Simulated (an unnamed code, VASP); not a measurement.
**Cross-check of BN between VASP and the unnamed code**

One calculation is typed for both programs; each brings its own data sets. How far apart do they land? The structure shown is the end of the unnamed-code relaxation below.

Calculated with the unnamed code; plane waves, with VASP 6.6.1 beside it; PBE.

## Step 1: Set-up

It takes space group R3m (No. 160, trigonal). Conventional cell: a = 2.511 Å, b = 2.511 Å, c = 6.297 Å, α = 90.00°, β = 90.00°, γ = 120.00°. B has 4 N at 1.54 to 1.57 Å nearest. Nearest to N lie 4 B at 1.54 to 1.57 Å. Farther neighbours and most contacts between anions are not listed.

As a file:

```cif
data_structure
_symmetry_space_group_name_H-M 'R3m:H'
_symmetry_Int_Tables_number 160
_cell_length_a 2.5114
_cell_length_b 2.5114
_cell_length_c 6.2974
_cell_angle_alpha 90.000
_cell_angle_beta 90.000
_cell_angle_gamma 120.000
_cell_volume 34.40
loop_
_atom_site_label
_atom_site_type_symbol
_atom_site_symmetry_multiplicity
_atom_site_Wyckoff_symbol
_atom_site_fract_x
_atom_site_fract_y
_atom_site_fract_z
_atom_site_occupancy
B1 B 3 a 0.66667 0.33333 0.33315 1
N1 N 3 a 0.66667 0.33333 0.08352 1
```

## Step 2: unnamed code: relaxation, PBE

The unnamed code runs on its PAW soft_1 files.

This run makes the geometry at which the two programs are then compared.

Contents of input.yaml:

```yaml
crystal:
  lattice:
    - [0.0260979495, 1.8018999232, 1.8018999232]
    - [1.8018999232, 0.0260979495, 1.8018999232]
    - [1.8018999232, 1.8018999232, 0.0260979495]
  atoms:
    - { symbol: B, position: [7.49628e-05, 7.49628e-05, 7.49628e-05] }
    - { symbol: "N", position: [0.2499250372, 0.2499250372, 0.2499250372] }
  conventional_axes: [[-1, 1, 0], [0, -1, 1], [1, 1, 1]]
kpoints:
  mp_grid: { grid: [12, 12, 12] }
hamiltonian:
  xc: pbe
  pseudopotentials: { kind: paw, paw: { folder: soft_1 } }
scf:
  occupations: { method: fixed }
output:
  forces: true
  stress: true
  eigenvalues: true
relax:
  adjacent_minimum: "off"
  f_tol: 0.001
  max_steps: 60
  cell: { stress_tol: 0.01, fix: [a, b, gamma] }
```

Run with:

```bash
$ dft run input.yaml --threads 4 --pin off --max-ram 10240MiB --backend cpu --events-out ev --progress --plain --runs-dir out
```

Numbers of over 12 decimals in the logs are rounded to 6 here.

What it wrote:

```text
Engine: dft, x86_64-unknown-linux-gnu
Pseudopotentials: kind: paw
Pseudopotential: B, paw, valence charge 3, recommended cutoff 420 eV (normal), soft_1/B.paw
Pseudopotential: N, paw, valence charge 5, recommended cutoff 420 eV (normal), soft_1/N.paw
Functional definition: PBE
  parameter kappa = 0.804
  parameter beta = 0.066725
  exchange = pbe_x(kappa = kappa, mu = beta*pi^2/3)
  correlation = pbe_c(beta = beta)
Crystal: 2 atoms, lattice volume = 11.447 Å³
Basis set: ecut = 420 eV, 235 PW (Γ), exchange–correlation on 36×36×36 points (8 copies of the dense FFT grid, shifted against one another)
Bands: 8, of which v1, the nominal top of the filled ones, is band 4 counted from 1 (3 counted from 0)
Symmetry: 6 space group operations
Space group: R3m (ITA 160), of the structure as read, at distance tolerance 2.3e-5 Å
k-points: 189 of 1728 (time reversal used)
Non-local potential: B, projectors of the file, l = 0: 2, l = 1: 2, l = 2: 1
Non-local potential: N, projectors of the file, l = 0: 2, l = 1: 2, l = 2: 1
PAW form: soft (Blöchl's): semilocal exchange-correlation on the pseudo side does not see the compensation charge
PAW one-centre angular grid: B, 110 points (default); XC on 64 Gauss nodes
PAW one-centre angular grid: N, 110 points (default); XC on 64 Gauss nodes
Initial density: superposition of atomic densities (chi_scale 0.1, normalization cell, long waves kept (reshape's long-wave potential 0.00 eV rms))
Initial wavefunctions: pseudopotential atomic-orbital guess
Functional: x = pbe(κ = 0.804, μ = 0.219515), c = pbe(β = 0.066725)
SCF iter   1: F=—  HF=-542.951765 eV  |F-HF|=—  |Δ(HF+E_count)|=         —  Δρ=1.53e-1  dr2=2.13e0  ethr=3.10e-3  ⟨swp⟩=3.9  Hψ=8574  notcnv=0  defer=307
preconditioner: auto → none  [insulator: Δε(μ)=5.796 eV  Ē_g=20.789 eV  n_scr=0 (ndim 8)  ℏωp=31.0 eV  f_vac=0.000  ε∞_Penn≈3.2]
SCF iter   2: F=—  HF=-542.303580 eV  |F-HF|=—  |Δ(HF+E_count)|=   6.48e-1  Δρ=6.53e-2  dr2=2.65e-1  ethr=3.10e-3  ⟨swp⟩=2.0  Hψ=4460  notcnv=0  defer=37
SCF iter   3: F=—  HF=-542.251254 eV  |F-HF|=—  |Δ(HF+E_count)|=   5.23e-2  Δρ=2.34e-2  dr2=3.71e-2  ethr=3.10e-3  ⟨swp⟩=3.0  Hψ=2478  notcnv=0  defer=319
SCF iter   4: F=—  HF=-542.247876 eV  |F-HF|=—  |Δ(HF+E_count)|=   3.38e-3  Δρ=3.10e-3  dr2=3.79e-4  ethr=4.64e-4  ⟨swp⟩=3.0  Hψ=2657  notcnv=0  defer=367
SCF iter   5: F=—  HF=-542.248024 eV  |F-HF|=—  |Δ(HF+E_count)|=   1.48e-4  Δρ=2.78e-4  dr2=4.20e-6  ethr=4.74e-6  ⟨swp⟩=3.0  Hψ=2498  notcnv=0  defer=371
SCF iter   6: F=—  HF=-542.248024 eV  |F-HF|=—  |Δ(HF+E_count)|=   5.92e-7  Δρ=1.92e-5  dr2=1.01e-8  ethr=1.25e-9  ⟨swp⟩=4.9  Hψ=9276  notcnv=0
SCF iter   7: F=-542.248024 eV  HF=-542.248024 eV  |F-HF|=8.16e-11  |Δ(HF+E_count)|=   2.10e-8  Δρ=1.82e-6  dr2=3.33e-10  ethr=1.27e-10  ⟨swp⟩=1.3  Hψ=4570  notcnv=0
SCF 1 converged in 7 iterations: F = -542.248024 eV  dr2 = 3.33e-10
  greatest PAW one-centre occupation: 0.792 electrons in one spin orbital (limit 2), on the N atom at site 1 (counted from 0), in its partial waves of l = 0
relax step   1: F+E_penalty+E_count = -542.24802368 eV  Δ(F+E_penalty+E_count) = +0.000e0 eV  max|allowed force component| = 1.945e-2 eV/Å  Δτ_max = 0.0000 Å  P = +15.678 GPa  Ω = 11.447 Å³  fix = [a, b, gamma]  reactions: a +22.707, b +22.707 GPa  (7 SCF iters, dr2 threshold 1.00e-7 eV, accepted)
[...]
relax step   2: F+E_penalty+E_count = -542.24807724 eV  Δ(F+E_penalty+E_count) = -5.356e-5 eV  max|allowed force component| = 2.058e-3 eV/Å  Δτ_max = 0.0006 Å  P = +15.079 GPa  Ω = 11.463 Å³  energy of the carried Pulay correction = -6.103e-5 eV  fix = [a, b, gamma]  reactions: a +22.521, b +22.521 GPa  (4 SCF iters, dr2 threshold 2.00e-7 eV, accepted)
[...]
relax step   3: F+E_penalty+E_count = -542.24807066 eV  Δ(F+E_penalty+E_count) = +6.578e-6 eV  max|allowed force component| = 1.763e-4 eV/Å  Δτ_max = 0.0001 Å  P = +14.999 GPa  Ω = 11.465 Å³  energy of the carried Pulay correction = -6.923e-5 eV  fix = [a, b, gamma]  reactions: a +22.496, b +22.496 GPa  (2 SCF iters, dr2 threshold 9.53e-8 eV, accepted)
[...]
relax step   4: F+E_penalty+E_count = -542.24814113 eV  Δ(F+E_penalty+E_count) = -7.047e-5 eV  max|allowed force component| = 2.118e-4 eV/Å  Δτ_max = 0.0000 Å  P = +15.012 GPa  Ω = 11.465 Å³  fix = [a, b, gamma]  reactions: a +22.496, b +22.496 GPa  stress off target by 4.28e-2 GPa on what of the cell is left free  SCF on the basis re-selected at this cell (its energy is not comparable with the rows above)  (5 SCF iters)
[...]
relax step   5: F+E_penalty+E_count = -542.24813928 eV  Δ(F+E_penalty+E_count) = +1.857e-6 eV  max|allowed force component| = 2.798e-5 eV/Å  Δτ_max = 0.0000 Å  P = +14.995 GPa  Ω = 11.465 Å³  energy of the carried Pulay correction = -1.924e-6 eV  fix = [a, b, gamma]  reactions: a +22.492, b +22.492 GPa  (2 SCF iters, dr2 threshold 4.58e-9 eV, accepted)
[...]
relax step   6: F+E_penalty+E_count = -542.24814053 eV  Δ(F+E_penalty+E_count) = -1.254e-6 eV  max|allowed force component| = 4.298e-5 eV/Å  Δτ_max = 0.0000 Å  P = +14.995 GPa  Ω = 11.465 Å³  fix = [a, b, gamma]  reactions: a +22.492, b +22.492 GPa  stress off target by 7.39e-4 GPa on what of the cell is left free  SCF on the basis re-selected at this cell (its energy is not comparable with the rows above)  (5 SCF iters)
basis re-selected at this cell: Δ(F+E_penalty+E_count) = -1.254e-6 eV, ΔP = +0.000 GPa vs the last step (what re-selecting the basis moved, of the pressure what is left beyond the Pulay correction that the steps carried, after the strain that the cell walked since its last selection, with what the two solves' SCF thresholds leave and, on support functions, any second-order correction that the steps lacked; it is no m [...]
SCF converged after 5 iterations
Free energy (F): -542.248141 eV
Harris-Foulkes:  -542.248141 eV  (|F-HF|=0.00e0)
Internal energy: -542.248141 eV  (E = F + TS)
E sigma→0 (E₀):  -542.248141 eV
Fermi energy:    11.702711 eV
--- Per-component energies (eV) ---
  E_band       = 29.019583
  E_kinetic    = 185.431253
  E_local      = -155.862972  (includes V_loc(G=0)·N_el)
  E_nonlocal   = 42.313684
  E_hartree    = 48.292740
  E_xc         = -93.663304
  E_vxc        = -115.861332  (∫ρ·V_xc dr)
  E_paw        = -206.854163  (= ΣΔE_a)
  E_vpaw       = -23.587462  (= ΣTr[D̂ρ^β])
  E_aug_tail   = 0.000934  (compensation charges beyond the density's cutoff)
  E_ewald      = -361.906312
  E_smearing   = -0.000000  (= −TS)
  E_closure    = -0.000000  (closes the sum)
  Σ components = -542.248141   (vs F -542.248141, Δ=0.00e0)
--- Forces (eV/Å), atoms counted from 1 ---
  atom   1  B      0.00004296     0.00004296     0.00004296
  atom   2  N     -0.00004300    -0.00004300    -0.00004300
  max |Σ_I F_I| component: 3.92e-8 eV/Å
--- Stress (GPa, compression-positive) ---
       14.994653      -7.497696      -7.497696
       -7.497696      14.994653      -7.497696
       -7.497696      -7.497696      14.994653
  P = ⅓ Tr σ = 14.9947 GPa (149.947 kbar)
--- Band table (eV; the first three rows and the last of 189) ---
  k-point 0: bands = ["-8.9227", "11.5514", "11.7027", "11.7027", "20.0874", "20.8273", "20.8273", "22.5948"]
  k-point 1: bands = ["-8.7474", "10.7700", "11.3827", "11.5055", "20.3358", "21.0512", "21.1140", "23.1753"]
  k-point 2: bands = ["-8.2276", "8.6476", "10.9264", "11.0276", "20.8610", "21.5203", "21.7709", "24.4818"]
  k-point 188: bands = ["-4.7655", "0.6238", "9.8441", "9.8441", "22.6154", "22.7172", "22.7172", "27.1552"]
--- Relaxed structure (4 steps of the walk, 4 accepted, 2 SCFs on fresh bases) ---
  F+E_penalty+E_count = -542.24814053 eV   max|allowed force component| = 4.298e-5 eV/Å   (the final SCF, on the basis selected at the relaxed cell)
  cell:  # Å, volume = 11.4655 Å³
    - [0.028072, 1.803874, 1.803874]
    - [1.803874, 0.028072, 1.803874]
    - [1.803874, 1.803874, 0.028072]
  atoms:
    - { symbol: B, position: [0.00018812, 0.00018812, 0.00018812] }
    - { symbol: N, position: [0.249812, 0.249812, 0.249812] }
```

Elapsed: 10 s, on 4 threads of Intel Xeon at 2.50GHz (Skylake/Cascade Lake), shared host; peak memory 0.34 GiB.

## Step 3: VASP: single point, PBE, pair 1

The same cell, functional and mesh now go to VASP, with its own data sets.

Lines of VASP's logs that name or quote its potential files are left out.

Contents of INCAR:

```
SYSTEM = BN
PREC = Accurate
ENCUT = 600
EDIFF = 1E-06
NELM = 120
ISMEAR = 0
SIGMA = 0.01
LREAL = .FALSE.
ALGO = Normal
GGA = PE
NBANDS = 10
LORBIT = 11
LWAVE = .FALSE.
LCHARG = .FALSE.
ISIF = 2
LASPH = .TRUE.
GGA_COMPAT = .FALSE.
EFERMI = MIDGAP
```

Contents of POSCAR:

```
BN
1.0
    0.0280716828      1.8038736565      1.8038736565
    1.8038736565      0.0280716828      1.8038736565
    1.8038736565      1.8038736565      0.0280716828
B N
1 1
Direct
    0.0001881199      0.0001881199      0.0001881199
    0.2498118801      0.2498118801      0.2498118801
```

Contents of KPOINTS:

```
Automatic mesh
0
Gamma
12 12 12
0 0 0
```

The projector-augmented-wave data sets are B and N (PBE family, release 64).

Run with:

```bash
$ mpirun -np 1 vasp_std
```

What it wrote:

```text
[banner, memory and clock lines left out]
running    1 mpi-ranks, on    1 nodes
 distrk:  each k-point on    1 cores,    1 groups
 distr:  one band on    1 cores,    1 groups

 POSCAR found type information on POSCAR B N
 POSCAR found :  2 types and       2 ions
 LDA part: xc-table for (Slater+PW92), standard interpolation
 POSCAR, INCAR and KPOINTS ok, starting setup
 FFT: planning ... GRIDC
 FFT: planning ... GRID_SOFT
 FFT: planning ... GRID
 WAVECAR not read
 entering main loop
       N       E                     dE             d eps       ncg     rms          rms(c)
DAV:   1     0.147373934753E+02    0.14737E+02   -0.55382E+03  3876   0.897E+02
DAV:   2    -0.178644484114E+02   -0.32602E+02   -0.31509E+02  4606   0.199E+02
DAV:   3    -0.184361249476E+02   -0.57168E+00   -0.57078E+00  4466   0.230E+01
DAV:   4    -0.184369215320E+02   -0.79658E-03   -0.79656E-03  4186   0.898E-01
DAV:   5    -0.184369222857E+02   -0.75365E-06   -0.75364E-06  4372   0.286E-02    0.686E+00
DAV:   6    -0.175181698050E+02    0.91875E+00   -0.30073E+00  4736   0.116E+01    0.336E+00
DAV:   7    -0.174354786414E+02    0.82691E-01   -0.11176E-01  4200   0.297E+00    0.194E+00
DAV:   8    -0.174201727949E+02    0.15306E-01   -0.39471E-02  4330   0.157E+00    0.213E-01
DAV:   9    -0.174204042109E+02   -0.23142E-03   -0.79766E-04  4110   0.277E-01    0.815E-02
DAV:  10    -0.174204786846E+02   -0.74474E-04   -0.11192E-04  4236   0.102E-01    0.155E-02
DAV:  11    -0.174204834143E+02   -0.47297E-05   -0.77472E-06  4468   0.250E-02    0.911E-03
DAV:  12    -0.174204834973E+02   -0.83004E-07   -0.13219E-06  2484   0.919E-03
   1 F= -.17420483E+02 E0= -.17420483E+02  d E =0.000000E+00
```

Parts of OUTCAR (step 3):

```text
ion  position               nearest neighbor table
   1  0.000  0.000  0.000-   2 1.54   2 1.54   2 1.54   2 1.57
   2  0.250  0.250  0.250-   1 1.54   1 1.54   1 1.54   1 1.57

  LATTYP: Found a trigonal (rhomboedric) cell.
 ALAT       =     2.5512170344
 COS(alpha) =     0.5154994698

 Subroutine GETGRP returns: Found  6 space group operations
 (whereof  6 operations were pure point group operations)

The static configuration has the point symmetry C_3v.

 Found    189 irreducible k-points:

   k-points           NKPTS =    189   k-points in BZ     NKDIM =    189   number of bands    NBANDS=     10

   dimension x,y,z NGX =    20 NGY =   20 NGZ =   20
   dimension x,y,z NGXF=    40 NGYF=   40 NGZF=   40

   ENCUT  =  600.0 eV  44.10 Ry    6.64 a.u.   5.10  5.10  5.10*2*pi/ulx,y,z

   NELECT =       8.0000    total number of electrons

 k-points in reciprocal lattice and weights: Automatic mesh
   0.00000000  0.00000000  0.00000000       0.001
   0.08333333  0.00000000  0.00000000       0.003
   0.16666667  0.00000000  0.00000000       0.003
   0.25000000  0.00000000 -0.00000000       0.003
   0.33333333  0.00000000  0.00000000       0.003
   0.41666667 -0.00000000 -0.00000000       0.003
   0.50000000  0.00000000 -0.00000000       0.002
   0.08333333  0.08333333  0.00000000       0.003
   0.16666667  0.08333333  0.00000000       0.007
[...]
-0.41666667  0.50000000  0.41666667       0.003
   0.50000000  0.50000000  0.50000000       0.001

 average (electrostatic) potential at core
       1 -24.0619       2 -60.0392

 E-fermi :  10.0346

 k-point     1 :       0.0000    0.0000    0.0000
  band No.  band energies     occupation
      1     -12.8012      2.00000
      2       7.6713      2.00000
      3       7.8220      2.00000
      4       7.8220      2.00000
      5      16.2033      0.00000
      6      16.9411      0.00000
      7      16.9411      0.00000
      8      18.7430      0.00000
      9      33.0839      0.00000
    ...

 k-point     2 :       0.0833    0.0000    0.0000
  band No.  band energies     occupation
      1     -12.6262      2.00000
      2       6.8897      2.00000
      3       7.5027      2.00000
      4       7.6250      2.00000
      5      16.4533      0.00000
      6      17.1677      0.00000
      7      17.2281      0.00000
      8      19.3182      0.00000
      9      32.7573      0.00000
    ...

 k-point     3 :       0.1667    0.0000    0.0000
  band No.  band energies     occupation
      1     -12.1069      2.00000
      2       4.7672      2.00000
      3       7.0465      2.00000
      4       7.1473      2.00000
      5      16.9832      0.00000
      6      17.6387      0.00000
      7      17.8855      0.00000
      8      20.6163      0.00000
      9      31.6642      0.00000
    ...

  Total        1.0958442      1.0958442      1.0958442     -0.5408396     -0.5408396     -0.5408396
  in kB      153.1327421    153.1327421    153.1327421    -75.5766712    -75.5766712    -75.5766712
  external PRESSURE =     153.1327421 kB  Pullay stress =       0.0000000 kB

  energy-cutoff  :      600.00
  volume of cell :       11.47
      direct lattice vectors                 reciprocal lattice vectors
     0.028071683  1.803873656  1.803873656    -0.283736837  0.279389016  0.279389016
     1.803873656  0.028071683  1.803873656     0.279389016 -0.283736837  0.279389016
     1.803873656  1.803873656  0.028071683     0.279389016  0.279389016 -0.283736837

 POSITION                                       TOTAL-FORCE (eV/Angst)
 -----------------------------------------------------------------------------------
      0.00068      0.00068      0.00068         0.004113      0.004113      0.004113
      0.90827      0.90827      0.90827        -0.004113     -0.004113     -0.004113
 -----------------------------------------------------------------------------------
    total drift:                               -0.000003     -0.000003     -0.000003

  FREE ENERGIE OF THE ION-ELECTRON SYSTEM (eV)
  ---------------------------------------------------
  free  energy   TOTEN  =       -17.4204834973 eV

  energy  without entropy=      -17.4204834973  energy(sigma->0) =      -17.42048350

 total charge
# of ion       s       p       d       tot
------------------------------------------
    1        0.688   1.402   0.000   2.090
    2        1.214   2.783   0.000   3.997
--------------------------------------------------
tot          1.902   4.185   0.000   6.087

[... 3 further parts left out ...]
```

The run ends at a pressure of 15.31 GPa, with forces up to 0.0071 eV/Å.

## Step 4: Comparison

Known differences besides the potentials themselves: fixed occupations in the unnamed code, narrow Gaussian smearing in VASP; the cutoff is 420 eV in the unnamed code and 600 eV in VASP; the unnamed code's pressure holds a Pulay correction, VASP's none. Total energies have different zeros and are not compared.

Compared:

```
              quantity  unnamed  VASP  difference
        pressure (GPa)   14.99  15.31       -0.32
gap on the k mesh (eV)   4.432  4.425      +0.007
```

The largest component of a force difference here is 4 meV/Å. A gap on the mesh is an upper bound, since the band edges may lie between its points.

## Step 5: unnamed code: relaxation, PBE

This run makes the geometry at which the two programs are then compared. The cell compared in this pair holds 11.25 Å³, against 11.47 Å³ for the pair before.

The structure compared here is the end of the unnamed-code relaxation.

input.yaml, the sections that differ from step 2:

```yaml
crystal:
  lattice:
    - [0.0401519683, 1.7978335137, 1.7978335137]
    - [1.7978335137, 0.0401519683, 1.7978335137]
    - [1.7978335137, 1.7978335137, 0.0401519683]
  atoms:
    - { symbol: B, position: [0.0001881199, 0.0001881199, 0.0001881199] }
    - { symbol: "N", position: [0.2498118801, 0.2498118801, 0.2498118801] }
  conventional_axes: [[-1, 1, 0], [0, -1, 1], [1, 1, 1]]
# kpoints, hamiltonian, scf, output, relax: as in step 2
```

Run with:

```bash
$ dft run input.yaml --threads 4 --pin off --max-ram 10240MiB --backend cpu --events-out ev --progress --plain --runs-dir out
```

What it wrote:

```text
[...]
Crystal: 2 atoms, lattice volume = 11.233 Å³
Basis set: ecut = 420 eV, 211 PW (Γ), exchange–correlation on 36×36×36 points (8 copies of the dense FFT grid, shifted against one another)
Bands: 8, of which v1, the nominal top of the filled ones, is band 4 counted from 1 (3 counted from 0)
Symmetry: 6 space group operations
[...]
k-points: 189 of 1728 (time reversal used)
[...]
--- Band table (eV; the first three rows and the last of 189) ---
[...]
--- Relaxed structure (5 steps of the walk, 5 accepted, 2 SCFs on fresh bases) ---
[...]
cell:  # Å, volume = 11.2511 Å³
    - [0.042138, 1.799819, 1.799819]
    - [1.799819, 0.042138, 1.799819]
    - [1.799819, 1.799819, 0.042138]
  atoms:
    - { symbol: B, position: [0.000342606, 0.000342606, 0.000342606] }
    - { symbol: N, position: [0.249657, 0.249657, 0.249657] }
[key lines of the parts left out:]
SCF converged after 5 iterations
Free energy (F): -542.206188 eV
Fermi energy:    12.052544 eV
P = ⅓ Tr σ = 23.5738 GPa (235.738 kbar)
```

Elapsed: 12 s, on 4 threads of Intel Xeon at 2.50GHz (Skylake/Cascade Lake), shared host; peak memory 0.33 GiB.

(Part 1 of 2 ends here.)

[Lines on the potential files, build, host, timing and source positions are cut from VASP's logs without a mark.]

[Logs are printed without paths, hosts, clocks, repeated set-up lines and the standing remarks that a program may print on its own settings, such as how far it seeks lower states.]

[Hosts, paths, dates, database ids (printed as entryN), source tags and the programs' standing remarks are cut or masked in the printed files.]

[VASP runs that did not converge can be left out without a line of their own.]
